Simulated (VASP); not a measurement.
# HfMg3 (Pm-3m) in VASP: reference runs

Reference runs on HfMg3: the cell as given and a disturbed copy, then over a range of volumes.

Program: VASP 6.6.1. These are calculated values, not measurements. Logs are shortened: lines on timing, memory, paths and dates and some standing lists are left out, and cuts for length are marked.

**1. Starting point**

The structure is cubic, space group Pm-3m (No. 221). Conventional cell: a = 4.433 Å, b = 4.433 Å, c = 4.433 Å, α = 90.00°, β = 90.00°, γ = 90.00°. Around Hf (site symmetry m-3m) lie 12 Mg at 3.13 Å. Mg (site symmetry 4/mmm) has 4 Hf at 3.13 Å and 8 Mg at 3.13 Å as nearest neighbours.

The cell comes from a database or a generator and needn't be the stable form of this composition.

**2. Single point, PBE**

The input, INCAR:

```
ALGO = Normal
EDIFF = 1E-7
ENCUT = 520
GGA = PE
ISIF = 2
ISMEAR = -1
LASPH = T
LCHARG = F
LREAL = F
LWAVE = F
NBANDS = 16
NELM = 100
PREC = Accurate
SIGMA = 0.05
```

The input, KPOINTS:

```
k-points
0
Gamma
  6 6 6
```

The input, POSCAR:

```
HfMg3
1.0
    4.4333760000      0.0000000000      0.0000000000
    0.0000000000      4.4333760000      0.0000000000
    0.0000000000      0.0000000000      4.4333760000
Hf Mg
1 3
Direct
    0.0000000000      0.0000000000      0.0000000000
    0.0000000000      0.5000000000      0.5000000000
    0.5000000000      0.0000000000      0.5000000000
    0.5000000000      0.5000000000      0.0000000000
```

Potentials or basis: VASP PAW PBE potentials, release 64 (Hf_pv, Mg).

The run is started by

```sh
> cat potpaw_PBE.64/Hf_pv/POTCAR potpaw_PBE.64/Mg/POTCAR > POTCAR
> mpirun -np 1 vasp_std > vasp.out
```

OUTCAR:

```text
EDIFF = 1E-7
   ENCUT = 520
   GGA = PE
   ISIF = 2
   ISMEAR = -1
   LASPH = T
   LREAL = F
   NELM = 100
   PREC = Accurate

 ion  position               nearest neighbor table
   1  0.000  0.000  0.000-   2 3.13   3 3.13   4 3.13   2 3.13   3 3.13   2 3.13   4 3.13   2 3.13
                             3 3.13   4 3.13   3 3.13   4 3.13
   2  0.000  0.500  0.500-   1 3.13   3 3.13   4 3.13   1 3.13   4 3.13   1 3.13   3 3.13   1 3.13
                             3 3.13   4 3.13   4 3.13   3 3.13
   3  0.500  0.000  0.500-   1 3.13   2 3.13   4 3.13   1 3.13   4 3.13   2 3.13   4 3.13   4 3.13
                             1 3.13   2 3.13   1 3.13   2 3.13
   4  0.500  0.500  0.000-   1 3.13   2 3.13   3 3.13   2 3.13   3 3.13   1 3.13   3 3.13   3 3.13
                             1 3.13   2 3.13   2 3.13   1 3.13

  LATTYP: Found a simple cubic cell.
 ALAT       =     4.4333760000

  Lattice vectors:

 A1 = (   4.4333760000,   0.0000000000,   0.0000000000)
 A2 = (   0.0000000000,   4.4333760000,   0.0000000000)
 A3 = (   0.0000000000,   0.0000000000,   4.4333760000)

Analysis of symmetry for initial positions (statically):
=====================================================================
 Subroutine PRICEL returns:
 Original cell was already a primitive cell.

 Routine SETGRP: Setting up the symmetry group for a
 simple cubic supercell.

 Subroutine GETGRP returns: Found 48 space group operations
 (whereof 48 operations were pure point group operations)
 out of a pool of 48 trial point group operations.

The static configuration has the point symmetry O_h .

Analysis of symmetry for dynamics (positions and initial velocities):
=====================================================================
 Subroutine PRICEL returns:
 Original cell was already a primitive cell.

 Routine SETGRP: Setting up the symmetry group for a
 simple cubic supercell.

 Subroutine GETGRP returns: Found 48 space group operations
 (whereof 48 operations were pure point group operations)
 out of a pool of 48 trial point group operations.

The dynamic configuration has the point symmetry O_h .

 Subroutine INISYM returns: Found 48 space group operations
 (whereof 48 operations are pure point group operations),
 and found     1 'primitive' translations

----------------------------------------------------------------------------------------

                                     Primitive cell

  volume of cell :      87.1372

  direct lattice vectors                    reciprocal lattice vectors
     4.433376000  0.000000000  0.000000000     0.225561739  0.000000000  0.000000000
     0.000000000  4.433376000  0.000000000     0.000000000  0.225561739  0.000000000
     0.000000000  0.000000000  4.433376000     0.000000000  0.000000000  0.225561739

  length of vectors
     4.433376000  4.433376000  4.433376000     0.225561739  0.225561739  0.225561739

  position of ions in fractional coordinates (direct lattice)
     0.000000000  0.000000000  0.000000000
     0.000000000  0.500000000  0.500000000
     0.500000000  0.000000000  0.500000000
     0.500000000  0.500000000  0.000000000

  ion indices of the primitive-cell ions
   primitive index   ion index
                 1           1
                 2           2
                 3           3
                 4           4

----------------------------------------------------------------------------------------

 KPOINTS: k-points

Automatic generation of k-mesh.
 Grid dimensions read from file:
 generate k-points for:    6    6    6

 Generating k-lattice:

  Cartesian coordinates                     Fractional coordinates (reciprocal lattice)
     0.037593623  0.000000000  0.000000000     0.166666667  0.000000000  0.000000000
     0.000000000  0.037593623  0.000000000     0.000000000  0.166666667  0.000000000
     0.000000000  0.000000000  0.037593623     0.000000000  0.000000000  0.166666667

  Length of vectors
     0.037593623  0.037593623  0.037593623

  Shift w.r.t. Gamma in fractional coordinates (k-lattice)
     0.000000000  0.000000000  0.000000000

 Subroutine IBZKPT returns following result:
 ===========================================

 Found     20 irreducible k-points:

 Following reciprocal coordinates:
            Coordinates               Weight
  0.000000  0.000000  0.000000      1.000000
  0.166667  0.000000  0.000000      6.000000
  0.333333  0.000000  0.000000      6.000000
  0.500000  0.000000  0.000000      3.000000
  0.166667  0.166667  0.000000     12.000000
  0.333333  0.166667  0.000000     24.000000
[... 12 lines left out ...]
  0.500000  0.500000  0.333333      6.000000
  0.500000  0.500000  0.500000      1.000000
   k-points           NKPTS =     20   k-points in BZ     NKDIM =     20   number of bands    NBANDS=     16
   number of dos      NEDOS =    301   number of ions     NIONS =      4
   total plane-waves  NPLWV =  46656
   dimension x,y,z NGX =    36 NGY =   36 NGZ =   36
   dimension x,y,z NGXF=    72 NGYF=   72 NGZF=   72
   ions per type =               1   3
   NGX,Y,Z   is equivalent  to a cutoff of  13.50, 13.50, 13.50 a.u.
   NGXF,Y,Z  is equivalent  to a cutoff of  27.00, 27.00, 27.00 a.u.
 SYSTEM =  unknown system
   PREC   = accura    normal or accurate (medium, high low for compatibility)
   ISTART =      0    job   : 0-new  1-cont  2-samecut
   ICHARG =      2    charge: 1-file 2-atom 10-const
   ISPIN  =      1    spin polarized calculation?
   LNONCOLLINEAR =      F non collinear calculations
   LSORBIT =      F    spin-orbit coupling
   LASPH  =      T    aspherical Exc in radial PAW
   ENCUT  =  520.0 eV  38.22 Ry    6.18 a.u.   8.24  8.24  8.24*2*pi/ulx,y,z
   NELM   =    100;   NELMIN=  2; NELMDL= -5     # of ELM steps
   EDIFF  = 0.1E-06   stopping-criterion for ELM
   LREAL  =      F    real-space projection
   EDIFFG = 0.1E-05   stopping-criterion for IOM
   NSW    =      0    number of steps for IOM
   IBRION =     -1    ionic relax: 0-MD 1-quasi-New 2-CG
   NFREE  =      0    steps in history (QN), initial steepest desc. (CG)
   ISIF   =      2    stress and relaxation
   ISYM   =      2    0-nonsym 1-usesym 2-fastsym
   POTIM  = 0.5000    time-step for ionic-motion
   TEBEG  =    0.0;   TEEND  =   0.0 temperature during run
   PSTRESS=    0.0 pullay stress
   NELECT =      16.0000    total number of electrons
   NUPDOWN=      -1.0000    fix difference up-down
   EMIN   =  10.00;   EMAX   =-10.00  energy-range for DOS
   EFERMI =   0.00;   METHOD = LEGACY
   ISMEAR =    -1;   SIGMA  =   0.05  broadening in eV -4-tet -1-fermi 0-gaus
   EFERMI_NEDOS =   21; number of points for ismear=-14 and -15
   IALGO  =     38    algorithm
   IMIX   =      4    mixing-type and parameters
     AMIX     =   0.40;   BMIX     =  1.00
     AMIX_MAG =   1.60;   BMIX_MAG =  1.00
  volume/ion in A,a.u.               =      21.78       147.01
  Fermi-wavevector in a.u.,A,eV,Ry     =   0.930494  1.758379 11.780185  0.865819
  Thomas-Fermi vector in A             =   2.056888
   LORBIT       =      0    0 simple, 1 ext, 2 COOP (PROOUT), +10 PAW based schemes
   GGA     = PE    functional components
   LHFCALC =     F    Hartree Fock is set to
   AEXX    =    0.0000 exact exchange contribution
   IVDW    =     0    specifies the selected vdW correction
   LEPSILON=     F    determine dielectric tensor
   LRPA    =     F    only Hartree local field effects (RPA)
 non-spin polarized calculation
  energy-cutoff  :      520.00
  volume of cell :       87.14
 maximum number of plane-waves:      2364
 NGX is ok and might be reduce to    36
   NGX = 17   NGY = 17   NGZ = 17

 number of electron      16.0000000 magnetization

 Free energy of the ion-electron system (eV)
  ---------------------------------------------------
  ext. energy  EPLUGINS =         0.00000000
  ---------------------------------------------------
  free energy    TOTEN  =       -13.89368077 eV

  energy without entropy =      -13.86827933  energy(sigma->0) =      -13.88098005

 E-fermi :   3.0798     XC(G=0):  -9.3835

 val. band max:        3.0458931407   @ k =   0.5000   0.5000   0.1667
 cond. band min:       3.1499667908   @ k =   0.5000   0.3333   0.0000
 fundamental gap:      0.1040736501
 Fermi energy:         3.0798486472

 k-point     1 :       0.0000    0.0000    0.0000
  band No.  band energies     occupation
      1     -27.9485      2.00000
      2     -27.9485      2.00000
      3     -27.9485      2.00000
      4      -3.7977      2.00000
      5       1.8829      2.00000
      6       1.8829      2.00000
[... 8 lines left out ...]
     15       9.9374      0.00000
     16      10.2443      0.00000

 k-point     2 :       0.1667    0.0000    0.0000
  band No.  band energies     occupation
      1     -27.9512      2.00000
      2     -27.9483      2.00000
      3     -27.9483      2.00000
      4      -3.5602      2.00000
      5       1.2005      2.00000
      6       1.9880      2.00000
[... 8 lines left out ...]
     15      10.1167      0.00000
     16      10.1167      0.00000

 k-point     3 :       0.3333    0.0000    0.0000
  band No.  band energies     occupation
      1     -27.9566      2.00000
      2     -27.9480      2.00000
      3     -27.9480      2.00000
      4      -2.8678      2.00000
      5      -0.3047      2.00000
      6       2.2267      2.00000
[... 8 lines left out ...]
     15       9.0557      0.00000
     16       9.0614      0.00000
[... 286 lines left out ...]
 k-point    19 :       0.5000    0.5000    0.3333
  band No.  band energies     occupation
      1     -27.9573      2.00000
      2     -27.9573      2.00000
      3     -27.9546      2.00000
      4       0.2284      2.00000
      5       0.7371      2.00000
      6       0.7371      2.00000
[... 8 lines left out ...]
     15       8.1845      0.00000
     16       8.1845      0.00000

 k-point    20 :       0.5000    0.5000    0.5000
  band No.  band energies     occupation
      1     -27.9570      2.00000
      2     -27.9570      2.00000
      3     -27.9570      2.00000
      4       0.8726      2.00000
      5       0.8726      2.00000
      6       0.8726      2.00000
[... 8 lines left out ...]
     15       8.0851      0.00000
     16       8.0851      0.00000

------------------------ aborting loop because EDIFF is reached ----------------------------------------

  FORCE on cell =-STRESS in cart. coord.  units (eV):
  Direction    XX          YY          ZZ          XY          YZ          ZX
  --------------------------------------------------------------------------------------
  -------------------------------------------------------------------------------------
  Total       -0.0290750     -0.0290750     -0.0290750     -0.0000000     -0.0000000      0.0000000
  in kB       -0.5345966     -0.5345966     -0.5345966     -0.0000000     -0.0000000      0.0000000
  external PRESSURE =      -0.5345966 kB  Pullay stress =       0.0000000 kB

 VOLUME and BASIS-vectors are now :
 -----------------------------------------------------------------------------
  energy-cutoff  :      520.00
  volume of cell :       87.14
      direct lattice vectors                 reciprocal lattice vectors
     4.433376000  0.000000000  0.000000000     0.225561739  0.000000000  0.000000000
     0.000000000  4.433376000  0.000000000     0.000000000  0.225561739  0.000000000
     0.000000000  0.000000000  4.433376000     0.000000000  0.000000000  0.225561739

 POSITION                                       TOTAL-FORCE (eV/Angst)
 -----------------------------------------------------------------------------------
      0.00000      0.00000      0.00000         0.000000      0.000000      0.000000
      0.00000      2.21669      2.21669         0.000000      0.000000      0.000000
      2.21669      0.00000      2.21669         0.000000      0.000000      0.000000
      2.21669      2.21669      0.00000         0.000000      0.000000      0.000000
 -----------------------------------------------------------------------------------
    total drift:                                0.000000     -0.000000     -0.000000

  FREE ENERGIE OF THE ION-ELECTRON SYSTEM (eV)
  ---------------------------------------------------
  free  energy   TOTEN  =       -13.8936807693 eV

  energy  without entropy=      -13.8682793289  energy(sigma->0) =      -13.88098005
```

It took 21 s on 1 thread of Intel Xeon Platinum 8488C (Sapphire Rapids), shared host; peak memory 0.21 GiB.

What came out:

```
Free energy            : -13.8937 eV
Pressure               : -0.1 GPa
Band gap on the k mesh : none (metal or under the smearing width)
```

**3. Single point, PBE (atoms moved at random, drawn with an rms of 0.05 Å)**

The input, INCAR:

```
  PREC = Accurate
  ENCUT = 520
  EDIFF = 1E-7
  ISMEAR = -1
  SIGMA = 0.05
  LREAL = F
  LASPH = T
  NELM = 60
  ALGO = Normal
  ISIF = 2
  LWAVE = F
  LCHARG = F
  GGA = PE
  NBANDS = 16
```

The input, KPOINTS:

```
regular mesh
0
Gamma
  6 6 6
```

The input, POSCAR:

```
HfMg3
1.0
    4.4333760000      0.0000000000      0.0000000000
    0.0000000000      4.4333760000      0.0000000000
    0.0000000000      0.0000000000      4.4333760000
Hf Mg
1 3
Direct
   -0.0088070000     -0.0088250000      0.0079640000
    0.0072850000      0.5052120000      0.5064850000
    0.5081870000     -0.0149120000      0.5046060000
    0.5016550000      0.5008550000      0.0005060000
```

Potentials or basis: VASP PAW PBE potentials, release 64 (Hf_pv, Mg).

The run is started by

```sh
> cat potpaw_PBE.64/Hf_pv/POTCAR potpaw_PBE.64/Mg/POTCAR > POTCAR
> mpirun -np 1 vasp_std > vasp.out
```

Run time: 90 s. Hardware: 1 thread of Intel Xeon Platinum 8488C (Sapphire Rapids), shared host; peak memory 0.31 GiB.

The run converged. Its results:

- Free energy: -13.8605 eV
- Pressure: 0.1 GPa
- Largest force: 0.500 eV/Å
- Band gap on the k mesh: none (metal or under the smearing width)

Forces in eV/Å, atoms in the order of the input:
```
Hf   0.408  0.274 -0.091
Mg  -0.093 -0.308 -0.021
Mg  -0.224  0.253  0.018
Mg  -0.091 -0.219  0.094
```

Stress tensor (GPa, compression positive):
```
 0.10  0.05 -0.01
 0.05  0.03 -0.03
-0.01 -0.03  0.15
```

Levels at points of the mesh, in eV from the Fermi level:
```csv
k point,band 5,band 6,band 7,band 8,band 9,band 10,band 11,band 12
"(0.00, 0.00, 0.00)",-1.20,-1.20,0.59,0.59,0.61,1.26,1.27,1.27
"(0.50, 0.00, 0.00)",-4.64,-0.72,-0.31,-0.30,1.47,1.94,2.70,2.71
"(0.00, 0.50, 0.00)",-4.62,-0.72,-0.31,-0.31,1.47,1.95,2.70,2.70
"(0.00, 0.00, 0.50)",-4.64,-0.71,-0.31,-0.30,1.47,1.94,2.70,2.71
"(0.50, 0.50, 0.00)",-3.16,-2.62,-2.60,0.23,0.23,1.52,2.29,2.36
"(0.00, 0.50, 0.50)",-3.15,-2.62,-2.61,0.23,0.24,1.52,2.29,2.36
"(0.50, 0.00, 0.50)",-3.14,-2.63,-2.62,0.24,0.24,1.52,2.29,2.36
"(0.50, 0.50, 0.50)",-2.21,-2.21,-1.42,-0.82,-0.81,-0.81,-0.24,2.41
```

Spin-orbit coupling is left out, which matters for the levels of Hf.

(Part 1 of 2 ends here.)
